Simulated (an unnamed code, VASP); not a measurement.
# In3Sb5O12 (I-43m): VASP beside the unnamed code, part 2 of 2

One calculation is typed for both programs; each brings its own data sets. How far apart do they land? The structure shown is the start of the unnamed-code relaxation below; VASP solves that cell, so the two are compared at the walk's first step.

VASP 6.6.1 and the unnamed code.

So far: The starting structure; the unnamed code: relaxation, r2SCAN.

## Step 3: VASP: single point, r2SCAN, start cell

Level of this step: r2SCAN; plane waves and PAW (In_d, Sb, O) (VASP).

The same cell, functional, mesh and smearing now go to VASP, with its own data sets.

Lines of VASP's logs that name or quote its potential files are left out.

File INCAR:

```
SYSTEM = In3Sb5O12
PREC = Accurate
ENCUT = 580
EDIFF = 1E-06
NELM = 120
ISMEAR = -1
SIGMA = 0.01
LREAL = Auto
ALGO = Normal
METAGGA = R2SCAN
LASPH = .TRUE.
NBANDS = 164
LORBIT = 11
LWAVE = .FALSE.
LCHARG = .FALSE.
ISIF = 2
GGA_COMPAT = .FALSE.
EFERMI = MIDGAP
LMIXTAU = .TRUE.
KPAR = 4
```

File POSCAR:

```
In3Sb5O12
1.0
   -5.2868920000      5.2868920000      5.2868920000
    5.2868920000     -5.2868920000      5.2868920000
    5.2868920000      5.2868920000     -5.2868920000
In Sb O
6 10 24
Direct
    0.5000000000      0.7500000000      0.2500000000
    0.7500000000      0.2500000000      0.5000000000
    0.2500000000      0.5000000000      0.7500000000
    0.5000000000      0.2500000000      0.7500000000
    0.2500000000      0.7500000000      0.5000000000
    0.7500000000      0.5000000000      0.2500000000
    0.5180291181      0.5180291181      0.5180291181
    0.0000000000      0.0000000000      0.4819708819
    0.0000000000      0.4819708819      0.0000000000
    0.4819708819      0.0000000000      0.0000000000
    0.7174709640      0.7174709640      0.0000000000
    0.7174709640      0.0000000000      0.7174709640
    0.0000000000      0.7174709640      0.7174709640
    0.2825290360      0.2825290360      0.0000000000
    0.2825290360      0.0000000000      0.2825290360
    0.0000000000      0.2825290360      0.2825290360
    0.0000000000      0.7988948895      0.5235575079
    0.7988948895      0.5235575079      0.0000000000
    0.5235575079      0.0000000000      0.7988948895
    0.0000000000      0.5235575079      0.7988948895
    0.5235575079      0.7988948895      0.0000000000
    0.7988948895      0.0000000000      0.5235575079
    0.2011051105      0.2011051105      0.7246626184
    0.2011051105      0.7246626184      0.2011051105
    0.7246626184      0.2011051105      0.2011051105
    0.4764424921      0.4764424921      0.2753373816
    0.4764424921      0.2753373816      0.4764424921
    0.2753373816      0.4764424921      0.4764424921
    0.2990561610      0.0000000000      0.5048835166
    0.0000000000      0.5048835166      0.2990561610
    0.5048835166      0.2990561610      0.0000000000
    0.2990561610      0.5048835166      0.0000000000
    0.4951164834      0.7941726443      0.4951164834
    0.4951164834      0.4951164834      0.7941726443
    0.7941726443      0.4951164834      0.4951164834
    0.2058273557      0.7009438390      0.7009438390
    0.7009438390      0.2058273557      0.7009438390
    0.7009438390      0.7009438390      0.2058273557
    0.0000000000      0.2990561610      0.5048835166
    0.5048835166      0.0000000000      0.2990561610
```

File KPOINTS:

```
Automatic mesh
0
Gamma
4 4 4
0 0 0
```

The projector-augmented-wave data sets are In_d, Sb and O (PBE family, release 64).

The run is started by

```console
$ mpirun -np 4 vasp_std
```

Numbers of over 12 decimals in the logs are rounded to 6 here.

Output:

```text
[banner, memory and clock lines left out]
running    4 mpi-ranks, on    1 nodes
[...]
|                                                                             |
|               ----> ADVICE to this user running VASP <----                  |
|                                                                             |
|     You enforced a specific xc type in the INCAR file but a different       |
|     [... a line on the potential file left out ...]
|     I HOPE YOU KNOW WHAT YOU ARE DOING!                                     |
|                                                                             |

 LDA part: xc-table for (None), standard interpolation
 POSCAR, INCAR and KPOINTS ok, starting setup
[...]
entering main loop
       N       E                     dE             d eps       ncg     rms          rms(c)
DAV:   1     0.377470410298E+04    0.37747E+04   -0.12416E+05  2640   0.201E+03
DAV:   2     0.179673602466E+03   -0.35950E+04   -0.34662E+04  2904   0.539E+02
DAV:   3    -0.618111847592E+03   -0.79779E+03   -0.74929E+03  2880   0.264E+02
DAV:   4    -0.711384762676E+03   -0.93273E+02   -0.91335E+02  3512   0.886E+01
[...]
DAV:  20    -0.599763859230E+03   -0.25965E-05   -0.63633E-06  2696   0.123E-02    0.103E-02
DAV:  21    -0.599763860674E+03   -0.14439E-05   -0.92214E-07  1820   0.426E-03    0.683E-03
DAV:  22    -0.599763861306E+03   -0.63236E-06   -0.19207E-07  1552   0.197E-03
   1 F= -.59976386E+03 E0= -.59976386E+03  d E =0.000000E+00
```

From OUTCAR (step 3):

```text
  Total        0.0104801      0.0104801      0.0104801      0.0000000      0.0000000     -0.0000000
  in kB        0.0284062      0.0284062      0.0284062      0.0000000      0.0000000     -0.0000000
  external PRESSURE =       0.0284062 kB  Pullay stress =       0.0000000 kB

 POSITION                                       TOTAL-FORCE (eV/Angst)
 -----------------------------------------------------------------------------------
      2.64345      0.00000      5.28689        -0.000000     -0.000000      0.000000
      0.00000      5.28689      2.64345        -0.000000      0.000000     -0.000000
      5.28689      2.64345      0.00000        -0.000000      0.000000     -0.000000
      2.64345      5.28689      0.00000        -0.000000      0.000000      0.000000
      5.28689      0.00000      2.64345        -0.000000      0.000000     -0.000000
      0.00000      2.64345      5.28689        -0.000000     -0.000000      0.000000
      2.73876      2.73876      2.73876         0.012895      0.012895      0.012895
      2.54813      2.54813     -2.54813        -0.012895     -0.012895      0.012895
      2.54813     -2.54813      2.54813        -0.012895      0.012895     -0.012895
     -2.54813      2.54813      2.54813         0.012895     -0.012895     -0.012895
      0.00000      0.00000      7.58638        -0.000000      0.000000      0.024432
      0.00000      7.58638      0.00000        -0.000000      0.024432      0.000000
      7.58638      0.00000      0.00000         0.024432      0.000000      0.000000
      0.00000      0.00000      2.98740        -0.000000      0.000000     -0.024432
[...]
-----------------------------------------------------------------------------------
    total drift:                               -0.000003     -0.000003     -0.000004

  FREE ENERGIE OF THE ION-ELECTRON SYSTEM (eV)
  ---------------------------------------------------
  free  energy   TOTEN  =      -599.7638613061 eV

  energy  without entropy=     -599.7638613061  energy(sigma->0) =     -599.76386131

[... 3 further parts left out ...]
[key lines of the parts left out:]
E-fermi :   6.9047
```

The gap is read on the k-mesh alone, so it is an upper bound where the band edges lie off the mesh. The PAW data sets were made with PBE, which is usual practice but a small mismatch for other functionals.

## Step 4: Side by side

Known differences besides the potentials themselves: VASP keeps PBE cores, the unnamed code makes them for the functional; the data sets hold 372 valence electrons in the unnamed code (on its PAW soft_1 files) and 272 in VASP; the cutoff is 500 eV in the unnamed code and 580 eV in VASP (PREC = Accurate, projectors in real space). Total energies have different zeros and are not compared.

The largest component of a force difference here is 90 meV/Å.

## Step 5: What came out

* r.m.s. force difference (single point, r2SCAN, start cell): 41 meV/Å

What this shows: The r.m.s. force difference is 41 meV/Å (single point, r2SCAN, start cell), beyond the 12 meV/Å picked in this series as the mark of a large difference. The data sets hold unlike numbers of valence electrons (372 in the unnamed code and 272 in VASP), so part of the differences may come from the potentials. What causes the difference of the single point, r2SCAN, start cell pair stays open here. How closely two codes agree says nothing of how well the functional describes the real material.

[Lines on the potential files, build, host, timing and source positions are cut from VASP's logs without a mark.]

[Logs are printed without paths, hosts, clocks, repeated set-up lines and the standing remarks that a program may print on its own settings, such as how far it seeks lower states.]

[Hosts, paths, dates, database ids (printed as entryN), source tags and the programs' standing remarks are cut or masked in the printed files.]

[VASP runs that did not converge can be left out without a line of their own.]
